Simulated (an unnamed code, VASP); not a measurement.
# SiOs: VASP beside the unnamed code, part 2 of 2

One calculation is typed for both programs; each brings its own data sets and cutoff. How far apart do they land?

VASP 6.6.1 and the unnamed code.

So far: The starting structure; VASP: relaxation of cell and atoms, PBEsol.

## (3) the unnamed code: relaxation of cell and atoms, PBEsol

Level of this step: the unnamed code beside VASP: Kohn-Sham DFT, plane waves, PBEsol (unnamed code).

The unnamed code runs on its default PAW (the set named soft_2) files.

The same cell, functional, mesh and smearing now go to the unnamed code, which takes its cutoff from its data sets.

The input, input.yaml:

```yaml
crystal:
  lattice:
    - [4.729, 0.0, 0.0]
    - [0.0, 4.729, 0.0]
    - [0.0, 0.0, 4.729]
  atoms:
    - { symbol: Os, position: [0.86, 0.64, 0.36] }
    - { symbol: Os, position: [0.64, 0.36, 0.86] }
    - { symbol: Os, position: [0.36, 0.86, 0.64] }
    - { symbol: Os, position: [0.14, 0.14, 0.14] }
    - { symbol: Si, position: [0.16, 0.34, 0.66] }
    - { symbol: Si, position: [0.34, 0.66, 0.16] }
    - { symbol: Si, position: [0.66, 0.16, 0.34] }
    - { symbol: Si, position: [0.84, 0.84, 0.84] }
hamiltonian:
  xc: pbesol
  pseudopotentials: { kind: paw }
kpoints:
  mp_grid: { grid: [4, 4, 4] }
scf:
  occupations: { method: gaussian, width: 0.1 }
relax:
  f_tol: 0.01
  max_steps: 60
  cell: { stress_tol: 0.05 }
output:
  forces: true
  stress: true
```

The run is started by

```sh
$ dft run input.yaml --threads 4 --pin off --max-ram 9216MiB --backend cpu --events-out ev --progress --plain --runs-dir out
```

Numbers of over 12 decimals in the logs are rounded to 6 here.

Log:

```text
Engine: dft, x86_64-unknown-linux-gnu
Pseudopotentials: kind: paw
Pseudopotential: Os, paw, valence charge 16, recommended cutoff 420 eV (normal), Os.paw
Pseudopotential: Si, paw, valence charge 4, recommended cutoff 420 eV (normal), Si.paw
Functional definition: PBEsol
  exchange = pbesol_x
  correlation = pbesol_c
Crystal: 8 atoms, lattice volume = 105.757 Å³
Basis set: ecut = 420 eV, 2103 PW (Γ), exchange–correlation on 64×64×64 points (8 copies of the dense FFT grid, shifted against one another)
Bands: 48, of which v1, the nominal top of the filled ones, is band 40 counted from 1 (39 counted from 0)
Symmetry: 12 space group operations
Space group: P213 (ITA 198), of the structure as read, at distance tolerance 4.7e-5 Å
k-points: 11 of 64 (time reversal used)
Non-local potential: Os, projectors of the file, l = 0: 3, l = 1: 2, l = 2: 2, l = 3: 1
Non-local potential: Si, projectors of the file, l = 0: 2, l = 1: 2, l = 2: 2
PAW form: soft (Blöchl's): semilocal exchange-correlation on the pseudo side does not see the compensation charge
PAW frozen core: Os, regenerated for the run's functional, and the local potential with it (the file was generated under x = pbe(κ = 0.804, μ = 0.219515), c = pbe(β = 0.066725))
PAW frozen core: Si, regenerated for the run's functional, and the local potential with it (the file was generated under x = pbe(κ = 0.804, μ = 0.219515), c = pbe(β = 0.066725))
PAW one-centre angular grid: Os, 590 points (default); XC on 64 Gauss nodes
PAW one-centre angular grid: Si, 110 points (default); XC on 64 Gauss nodes
Initial density: superposition of atomic densities (neutral atoms: chi_scale 0, normalization atom), corrected by the library's trained network
Initial wavefunctions: pseudopotential atomic-orbital guess
Functional: x = pbesol(κ = 0.804, μ = 0.123457), c = pbesol(β = 0.046)
SCF iter   1: F=—  HF=-47493.279256 eV  |F-HF|=—  |Δ(HF+E_count)|=         —  Δρ=8.72e-3  dr2=3.62e-2  ethr=1.77e-3  ⟨swp⟩=6.2  Hψ=2010  notcnv=0
preconditioner: auto → Resta (q_TF=auto, 2.604 Å⁻¹)  ε∞=12.8  [insulator: Δε(μ)=0.409 eV  Ē_g=7.290 eV  σ=0.100 eV  W_gap=1.00  n_scr=26 (ndim 8)  ℏωp=25.0 eV  f_vac=0.000  D(μ)=0.05/eV (n_scr^D=0)  ε∞_Penn≈12.8]
SCF iter   2: F=—  HF=-47493.273323 eV  |F-HF|=—  |Δ(HF+E_count)|=   5.93e-3  Δρ=4.77e-3  dr2=1.14e-2  ethr=4.52e-5  ⟨swp⟩=1.7  Hψ=629  notcnv=0
SCF iter   3: F=—  HF=-47493.270773 eV  |F-HF|=—  |Δ(HF+E_count)|=   2.55e-3  Δρ=4.46e-4  dr2=1.24e-4  ethr=1.43e-5  ⟨swp⟩=2.4  Hψ=759  notcnv=0
SCF iter   4: F=—  HF=-47493.270741 eV  |F-HF|=—  |Δ(HF+E_count)|=   3.17e-5  Δρ=1.03e-4  dr2=9.01e-6  ethr=1.55e-7  ⟨swp⟩=2.8  Hψ=984  notcnv=0
SCF iter   5: F=—  HF=-47493.270983 eV  |F-HF|=—  |Δ(HF+E_count)|=   2.42e-4  Δρ=1.79e-5  dr2=3.36e-7  ethr=1.13e-8  ⟨swp⟩=2.0  Hψ=724  notcnv=0
SCF iter   6: F=-47493.270983 eV  HF=-47493.270983 eV  |F-HF|=3.64e-9  |Δ(HF+E_count)|=   9.36e-8  Δρ=3.74e-6  dr2=1.19e-8  ethr=1.25e-10  ⟨swp⟩=4.0  Hψ=1715  notcnv=0
SCF 1 converged in 6 iterations: F = -47493.270983 eV  dr2 = 1.19e-8
  greatest PAW one-centre occupation: 1.000 electrons in one spin orbital (limit 2), on the Os atom at site 3 (counted from 0), in its partial waves of l = 0
relax step   1: F+E_penalty+E_count = -47493.27098308 eV  Δ(F+E_penalty+E_count) = +0.000e0 eV  max|allowed force component| = 4.299e-1 eV/Å  Δτ_max = 0.0000 Å  P = -2.775 GPa  Ω = 105.757 Å³  (6 SCF iters, dr2 threshold 1.00e-7 eV, accepted)
[...]
relax step   2: F+E_penalty+E_count = -47493.37866225 eV  Δ(F+E_penalty+E_count) = -1.077e-1 eV  max|allowed force component| = 2.647e-1 eV/Å  Δτ_max = 0.0412 Å  P = +0.875 GPa  Ω = 104.954 Å³  energy of the carried Pulay correction = +2.798e-4 eV  (6 SCF iters, dr2 threshold 8.00e-7 eV, accepted)
[...]
relax step   3: F+E_penalty+E_count = -47493.43609120 eV  Δ(F+E_penalty+E_count) = -5.743e-2 eV  max|allowed force component| = 2.144e-1 eV/Å  Δτ_max = 0.1072 Å  P = +0.571 GPa  Ω = 107.160 Å³  energy of the carried Pulay correction = -4.842e-4 eV  (6 SCF iters, dr2 threshold 8.00e-7 eV, accepted)
[...]
relax step   4: F+E_penalty+E_count = -47493.45906682 eV  Δ(F+E_penalty+E_count) = -2.298e-2 eV  max|allowed force component| = 4.353e-2 eV/Å  Δτ_max = 0.0326 Å  P = -0.029 GPa  Ω = 106.745 Å³  energy of the carried Pulay correction = -3.417e-4 eV  (6 SCF iters, dr2 threshold 8.00e-7 eV, accepted)
[...]
relax step   5: F+E_penalty+E_count = -47493.45965762 eV  Δ(F+E_penalty+E_count) = -5.908e-4 eV  max|allowed force component| = 5.226e-3 eV/Å  Δτ_max = 0.0044 Å  P = -0.113 GPa  Ω = 106.714 Å³  energy of the carried Pulay correction = -3.310e-4 eV  (6 SCF iters, dr2 threshold 1.18e-7 eV, accepted)
[...]
relax step   6: F+E_penalty+E_count = -47493.45969318 eV  Δ(F+E_penalty+E_count) = -3.556e-5 eV  max|allowed force component| = 2.636e-4 eV/Å  Δτ_max = 0.0004 Å  P = +0.025 GPa  Ω = 106.667 Å³  energy of the carried Pulay correction = -3.149e-4 eV  (6 SCF iters, dr2 threshold 3.20e-8 eV, accepted)
[...]
relax step   7: F+E_penalty+E_count = -47493.45998541 eV  Δ(F+E_penalty+E_count) = -2.922e-4 eV  max|allowed force component| = 2.628e-4 eV/Å  Δτ_max = 0.0000 Å  P = +0.025 GPa  Ω = 106.667 Å³  stress off target by 2.52e-2 GPa  SCF on the basis re-selected at this cell (its energy is not comparable with the rows above)  (9 SCF iters)
basis re-selected at this cell: Δ(F+E_penalty+E_count) = -2.922e-4 eV, ΔP = +0.000 GPa vs the last step (what re-selecting the basis moved, of the pressure what is left beyond the Pulay correction that the steps carried, after the strain that the cell walked since its last selection, with what the two solves' SCF thresholds leave and, on support functions, any second-order correction that the steps lacked; it is no m [...]
SCF converged after 9 iterations
Free energy (F): -47493.459985 eV
Harris-Foulkes:  -47493.459985 eV  (|F-HF|=2.18e-11)
Internal energy: -47493.459973 eV  (E = F + TS)
E sigma→0 (E₀):  -47493.459979 eV
Entropy (-TS):   -0.000012 eV (-0.002 meV/atom)
Fermi energy:    19.620916 eV
--- Per-component energies (eV) ---
  E_band       = -463.581947
  E_kinetic    = 2443.873212
  E_local      = -5024.603696  (includes V_loc(G=0)·N_el)
  E_nonlocal   = 103.624455
  E_hartree    = 2107.019201
  E_xc         = -1291.787738
  E_vxc        = -1338.311402  (∫ρ·V_xc dr)
  E_paw        = -37517.866127  (= ΣΔE_a)
  E_vpaw       = -862.202713  (= ΣTr[D̂ρ^β])
  E_aug_tail   = -0.000206  (compensation charges beyond the density's cutoff)
  E_ewald      = -8314.837048
  E_core_change = 1.117975  (= ΣΔE_core)
  E_smearing   = -0.000012  (= −TS)
  E_closure    = 0.000000  (closes the sum)
  Σ components = -47493.459985   (vs F -47493.459985, Δ=0.00e0)
--- Forces (eV/Å), atoms counted from 1 ---
  atom   1  Os    -0.00026277     0.00026277    -0.00026277
  atom   2  Os     0.00026277    -0.00026277    -0.00026277
  atom   3  Os    -0.00026277    -0.00026277     0.00026277
  atom   4  Os     0.00026277     0.00026277     0.00026277
  atom   5  Si    -0.00007463     0.00007463    -0.00007463
  atom   6  Si     0.00007463    -0.00007463    -0.00007463
  atom   7  Si    -0.00007463    -0.00007463     0.00007463
  atom   8  Si     0.00007463     0.00007463     0.00007463
  max |Σ_I F_I| component: 1.07e-16 eV/Å
--- Stress (GPa, compression-positive) ---
        0.025216       0.000000      -0.000000
        0.000000       0.025216      -0.000000
       -0.000000      -0.000000       0.025216
  P = ⅓ Tr σ = 0.0252 GPa (0.252 kbar)
--- Relaxed structure (6 steps of the walk, 6 accepted, 1 SCFs on fresh bases) ---
  F+E_penalty+E_count = -47493.45998541 eV   max|allowed force component| = 2.628e-4 eV/Å   (the final SCF, on the basis selected at the relaxed cell)
  cell:  # Å, volume = 106.6674 Å³
    - [4.742535, 0, 0]
    - [0, 4.742535, 0]
    - [0, 0, 4.742535]
  atoms:
    - { symbol: Os, position: [0.874032, 0.625968, 0.374032] }
    - { symbol: Os, position: [0.625968, 0.374032, 0.874032] }
    - { symbol: Os, position: [0.374032, 0.874032, 0.625968] }
    - { symbol: Os, position: [0.125968, 0.125968, 0.125968] }
    - { symbol: Si, position: [0.163354, 0.336646, 0.663354] }
    - { symbol: Si, position: [0.336646, 0.663354, 0.163354] }
    - { symbol: Si, position: [0.663354, 0.163354, 0.336646] }
    - { symbol: Si, position: [0.836646, 0.836646, 0.836646] }
```

It took 3.7 s on 4 threads of Intel Xeon Platinum 8488C (Sapphire Rapids), shared host; peak memory 0.49 GiB; 13 s of CPU time.

## (4) Differences

Known differences besides the PAW data sets themselves: both relaxations stop at a tolerance, which leaves soft axes loose, and VASP keeps its plane-wave basis; the data sets hold 80 valence electrons in the unnamed code (default PAW (the set named soft_2) files) and 48 in VASP; the cutoff is 420 eV in the unnamed code and 350 eV in VASP; the unnamed code makes its cores anew for this functional, VASP keeps those of its PBE data sets; VASP leaves aspherical gradient terms in its spheres out (LASPH is not set), the unnamed code keeps them; the unnamed code adds a Pulay correction to the stress that steers its cell, VASP none. Total energies have different zeros and are not compared.

Both answers:

| quantity | unnamed code | VASP | difference |
| --- | --- | --- | --- |
| volume (Å³) | 106.67 | 106.88 | -0.20 % |
| edge a after relaxation, in the typed setting (Å) | 4.742 | 4.746 | -0.07 % |

The walks stopped with 0.03 GPa left in the unnamed code and -0.14 GPa in VASP; each walk ends within a tolerance, so the volume difference is uncertain by about these residues over the bulk modulus, most in soft cells.

## (5) What came out

```
difference in volume (relaxation of cell and atoms, PBEsol) : -0.20 %
```

**Reading.** The difference in volume is -0.20 % (relaxation of cell and atoms, PBEsol), within the 1.2 % picked in this series as the mark of a large difference, as far as the stopping tolerances let one tell. Differences of this kind measure data sets and numerical settings, not the functional's error against experiment.

[Lines on the potential files, build, host, timing and source positions are cut from VASP's logs without a mark.]

[Logs are printed without paths, hosts, clocks, repeated set-up lines and the standing remarks that a program may print on its own settings, such as how far it seeks lower states.]

[Hosts, paths, dates, database ids (printed as entryN), source tags and the programs' standing remarks are cut or masked in the printed files.]
